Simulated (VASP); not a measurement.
# HfGeTe (P4/nmm) in VASP: notebook, part 2 of 2

VASP 6.6.1. Earlier steps stand in the parts before.

### 4 Single point, PBEsol (volume scaled by 0.91, then relaxed in part)

INCAR reads:

```
  ALGO = Normal
  EDIFF = 1E-6
  ENCUT = 520
  GGA = PS
  ISIF = 2
  ISMEAR = 0
  LASPH = T
  LCHARG = F
  LREAL = F
  LWAVE = F
  NBANDS = 39
  NELM = 100
  PREC = Accurate
  SIGMA = 0.1
```

KPOINTS reads:

```
k-points
0
Gamma
  10 10 4
```

POSCAR reads:

```
HfGeTe
1.0
    3.7203203275      0.0000000000      0.0000000000
    0.0000000000      3.7203203275      0.0000000000
    0.0000000000      0.0000000000      8.1777606846
Hf Ge Te
2 2 2
Direct
    0.0000000000      0.5000000000      0.2489694644
    0.5000000000      0.0000000000      0.7510305356
    0.0000000000      0.0000000000      0.0000000000
    0.5000000000      0.5000000000      0.0000000000
    0.0000000000      0.5000000000      0.6181615697
    0.5000000000      0.0000000000      0.3818384303
```

Potentials or basis: VASP PAW PBE potentials, release 64 (Hf_pv, Ge_d, Te).

Run with:

```console
$ cat potpaw_PBE.64/Hf_pv/POTCAR potpaw_PBE.64/Ge_d/POTCAR potpaw_PBE.64/Te/POTCAR > POTCAR
$ mpirun -np 1 vasp_std > vasp.out
```

OUTCAR:

```text
EDIFF = 1E-6
   ENCUT = 520
   GGA = PS
   ISIF = 2
   ISMEAR = 0
   LASPH = T
   LREAL = F
   NELM = 100
   PREC = Accurate

 ion  position               nearest neighbor table
   1  0.000  0.500  0.249-   3 2.76   4 2.76   3 2.76   4 2.76   6 2.85   6 2.85   6 2.85   6 2.85
                             5 3.02
   2  0.500  0.000  0.751-   3 2.76   4 2.76   4 2.76   3 2.76   5 2.85   5 2.85   5 2.85   5 2.85
                             6 3.02
   3  0.000  0.000  0.000-   4 2.63   4 2.63   4 2.63   4 2.63   2 2.76   2 2.76   1 2.76   1 2.76

   4  0.500  0.500  0.000-   3 2.63   3 2.63   3 2.63   3 2.63   2 2.76   1 2.76   1 2.76   2 2.76

   5  0.000  0.500  0.618-   2 2.85   2 2.85   2 2.85   2 2.85   1 3.02   6 3.26   6 3.26   6 3.26
                             6 3.26
   6  0.500  0.000  0.382-   1 2.85   1 2.85   1 2.85   1 2.85   2 3.02   5 3.26   5 3.26   5 3.26
                             5 3.26

  LATTYP: Found a simple tetragonal cell.
 ALAT       =     3.7203203275
 C/A-ratio  =     2.1981334844

  Lattice vectors:

 A1 = (   3.7203203275,   0.0000000000,   0.0000000000)
 A2 = (   0.0000000000,   3.7203203275,   0.0000000000)
 A3 = (   0.0000000000,   0.0000000000,   8.1777606846)

Analysis of symmetry for initial positions (statically):
=====================================================================
 Subroutine PRICEL returns:
 Original cell was already a primitive cell.

 Routine SETGRP: Setting up the symmetry group for a
 simple tetragonal supercell.

 Subroutine GETGRP returns: Found 16 space group operations
 (whereof  8 operations were pure point group operations)
 out of a pool of 16 trial point group operations.

The static configuration has the point symmetry D_2d.
 The point group associated with its full space group is D_4h.

Analysis of symmetry for dynamics (positions and initial velocities):
=====================================================================
 Subroutine PRICEL returns:
 Original cell was already a primitive cell.
[... 134 lines left out ...]
   IALGO  =     38    algorithm
   IMIX   =      4    mixing-type and parameters
     AMIX     =   0.40;   BMIX     =  1.00
     AMIX_MAG =   1.60;   BMIX_MAG =  1.00
  volume/ion in A,a.u.               =      18.86       127.30
  Fermi-wavevector in a.u.,A,eV,Ry     =   1.324932  2.503758 23.884273  1.755445
  Thomas-Fermi vector in A             =   2.454430
   LORBIT       =      0    0 simple, 1 ext, 2 COOP (PROOUT), +10 PAW based schemes
   GGA     = PS    functional components
   LHFCALC =     F    Hartree Fock is set to
   AEXX    =    0.0000 exact exchange contribution
   IVDW    =     0    specifies the selected vdW correction
   LEPSILON=     F    determine dielectric tensor
   LRPA    =     F    only Hartree local field effects (RPA)
 non-spin polarized calculation
 Gauss-broadening in eV      SIGMA  =   0.10
  energy-cutoff  :      520.00
  volume of cell :      113.19
 maximum number of plane-waves:      3084
 NGX is ok and might be reduce to    28
   NGX = 13   NGY = 13   NGZ = 31

 number of electron      59.9999985 magnetization

 Free energy of the ion-electron system (eV)
  ---------------------------------------------------
  ext. energy  EPLUGINS =         0.00000000
  ---------------------------------------------------
  free energy    TOTEN  =       -42.02326247 eV

  energy without entropy =      -42.01741979  energy(sigma->0) =      -42.02034113

 E-fermi :   9.2183     XC(G=0): -11.8629

 val. band max:        9.1960502714   @ k =   0.2000   0.2000   0.0000
 cond. band min:       9.2631943290   @ k =   0.3000   0.1000   0.0000
 fundamental gap:      0.0671440576
 Fermi energy:         9.2182882565

 k-point     1 :       0.0000    0.0000    0.0000
  band No.  band energies     occupation
      1     -21.8698      2.00000
      2     -21.8698      2.00000
      3     -21.8689      2.00000
      4     -21.8689      2.00000
      5     -21.8645      2.00000
      6     -21.8388      2.00000
[... 997 lines left out ...]
     38      12.8126      0.00000
     39      13.6840      0.00000

 [... further k-points ...]
[... 5 lines left out ...]
  --------------------------------------------------------------------------------------
  -------------------------------------------------------------------------------------
  Total        8.4293045      8.4293045      8.3280510      0.0000000      0.0000000      0.0000000
  in kB      119.3183552    119.3183552    117.8850932      0.0000000      0.0000000      0.0000000
  external PRESSURE =     118.8406012 kB  Pullay stress =       0.0000000 kB

 VOLUME and BASIS-vectors are now :
 -----------------------------------------------------------------------------
  energy-cutoff  :      520.00
  volume of cell :      113.19
      direct lattice vectors                 reciprocal lattice vectors
     3.720320328  0.000000000  0.000000000     0.268794059  0.000000000  0.000000000
     0.000000000  3.720320328  0.000000000     0.000000000  0.268794059  0.000000000
     0.000000000  0.000000000  8.177760685     0.000000000  0.000000000  0.122282864

 POSITION                                       TOTAL-FORCE (eV/Angst)
 -----------------------------------------------------------------------------------
      0.00000      1.86016      2.03601         0.000000     -0.000000     -0.010971
      1.86016      0.00000      6.14175         0.000000      0.000000      0.010971
      0.00000      0.00000      0.00000        -0.000000      0.000000     -0.000000
      1.86016      1.86016      0.00000         0.000000     -0.000000     -0.000000
      0.00000      1.86016      5.05518        -0.000000      0.000000      0.002320
      1.86016      0.00000      3.12258         0.000000     -0.000000     -0.002320
 -----------------------------------------------------------------------------------
    total drift:                                0.000000      0.000000      0.000000

  FREE ENERGIE OF THE ION-ELECTRON SYSTEM (eV)
  ---------------------------------------------------
  free  energy   TOTEN  =       -42.0232624687 eV

  energy  without entropy=      -42.0174197915  energy(sigma->0) =      -42.02034113
```

Wall time 3.6 min (1 thread of Oxide Virtual Turin-like, shared host); peak memory 0.35 GiB.

What came out:

- Free energy: -42.0233 eV
- Pressure: 11.9 GPa
- Largest force: 0.011 eV/Å
- Band gap on the k mesh: zero (band 30 reaches 9.50 eV, above the bottom of band 31 at 9.03 eV)

Forces in eV/Å, atoms in the order of the input:
```
Hf   0.000  0.000 -0.011
Hf   0.000  0.000  0.011
Ge   0.000  0.000  0.000
Ge   0.000  0.000  0.000
Te   0.000  0.000  0.002
Te   0.000  0.000 -0.002
```

Levels at points of the mesh, in eV from the Fermi level:
| k point | band 28 | band 29 | band 30 | band 31 | band 32 | band 33 |
| --- | --- | --- | --- | --- | --- | --- |
| (0.00, 0.00, 0.00) | -1.02 | -1.02 | -0.65 | -0.19 | 0.15 | 1.41 |
| (0.50, 0.00, 0.00) | -2.05 | -0.89 | -0.89 | 0.66 | 0.66 | 1.91 |
| (0.50, 0.50, 0.00) | -3.77 | -2.41 | -2.41 | 2.57 | 2.57 | 3.20 |
| (0.00, 0.00, 0.50) | -2.33 | -0.86 | -0.86 | 0.24 | 0.42 | 1.48 |
| (0.50, 0.00, 0.50) | -1.54 | -0.48 | -0.48 | 1.08 | 1.08 | 1.70 |
| (0.50, 0.50, 0.50) | -3.41 | -2.44 | -2.44 | 1.22 | 1.22 | 2.71 |

Caveat: the cell differs from its parent crystal (volume scaled by 0.91, then relaxed in part); the PAW data sets were made with another functional, which shifts forces and pressure a little; spin-orbit coupling is left out, which moves the levels of the heavy elements.

### 5 Single point, PBEsol

This run uses another cell than the first one, of 21.22 Å³/atom, 1.163 times its volume.

INCAR reads:

```
PREC = Accurate
ENCUT = 520
EDIFF = 1E-6
ISMEAR = 0
SIGMA = 0.1
LREAL = F
LASPH = T
NELM = 80
ALGO = Normal
ISIF = 2
LWAVE = F
LCHARG = T
GGA = PS
LELF = T
LVHAR = T
NBANDS = 39
```

KPOINTS reads:

```
Automatic mesh
0
Gamma
  10 10 4
```

POSCAR reads:

```
HfGeTe
1.0
    3.8700000000      0.0000000000      0.0000000000
    0.0000000000      3.8700000000      0.0000000000
    0.0000000000      0.0000000000      8.5000000000
Hf Ge Te
2 2 2
Direct
    0.0000000000      0.5000000000      0.2466148455
    0.5000000000      0.0000000000      0.7533851545
    0.0000000000      0.0000000000      0.0000000000
    0.5000000000      0.5000000000      0.0000000000
    0.0000000000      0.5000000000      0.6212626284
    0.5000000000      0.0000000000      0.3787373716
```

Run with:

```console
$ cat potpaw_PBE.64/Hf_pv/POTCAR potpaw_PBE.64/Ge_d/POTCAR potpaw_PBE.64/Te/POTCAR > POTCAR
$ mpirun -np 1 vasp_std > vasp.out
```

Run time: 6.8 min. Hardware: 1 thread of Oxide Virtual Turin-like, shared host; peak memory 0.39 GiB.

It converged, with:

| Item | Value |
| --- | --- |
| Free energy | -42.3745 eV |
| Pressure | -2.4 GPa |
| Largest force | 0.020 eV/Å |
| Band gap on the k mesh | zero (band 30 reaches 8.07 eV, above the bottom of band 31 at 7.62 eV) |

Forces in eV/Å, atoms in the order of the input:
```
Hf   0.000  0.000 -0.020
Hf   0.000  0.000  0.020
Ge   0.000  0.000  0.000
Ge   0.000  0.000  0.000
Te   0.000  0.000  0.006
Te   0.000  0.000 -0.006
```

Stress tensor (GPa, compression positive):
```
-2.49  0.00  0.00
 0.00 -2.49  0.00
 0.00  0.00 -2.29
```

Levels at points of the mesh, in eV from the Fermi level:
```
           k point  band 28  band 29  band 30  band 31  band 32  band 33
(0.00, 0.00, 0.00)    -1.10    -1.10    -0.44    -0.16     0.05     1.29
(0.50, 0.00, 0.00)    -1.82    -0.71    -0.71     0.40     0.40     1.80
(0.50, 0.50, 0.00)    -3.56    -2.09    -2.09     2.09     2.09     2.78
(0.00, 0.00, 0.50)    -2.30    -1.01    -1.01     0.28     0.34     1.35
(0.50, 0.00, 0.50)    -1.27    -0.40    -0.40     0.83     0.83     1.73
(0.50, 0.50, 0.50)    -3.01    -2.16    -2.16     0.91     0.91     2.33
```

Caveat: the PAW data sets were made with another functional, which shifts forces and pressure a little; spin-orbit coupling is left out, which moves the levels of the heavy elements.

### 6 Overview

```csv
task,cell,cutoff (eV),gap on the mesh (eV),pressure (GPa),largest force (eV/Å)
relaxation of shape and atoms at fixed volume,"relaxed from a = 3.679, b = 3.679, c = 8.087 Å, 6 atoms",600,none,17.5,-
single point,"a = 3.678, b = 3.678, c = 8.089 Å, 6 atoms",520,none,17.5,0.01
single point,"a = 3.720, b = 3.720, c = 8.178 Å, 6 atoms",520,none,11.9,0.01
single point,"a = 3.870, b = 3.870, c = 8.500 Å, 6 atoms",520,none,-2.4,0.02
```

Alike in all rows: level PBEsol; potentials or basis VASP PAW PBE potentials, release 64 (Hf_pv, Ge_d, Te); no spin polarisation; k mesh 10 × 10 × 4; smearing gaussian 0.1 eV.

Caveats: the PAW data sets were made with another functional, which shifts forces and pressure a little; spin-orbit coupling is left out, which moves the levels of the heavy elements.

Total energies depend on the potentials used, so only differences within one code and one set of settings carry meaning.
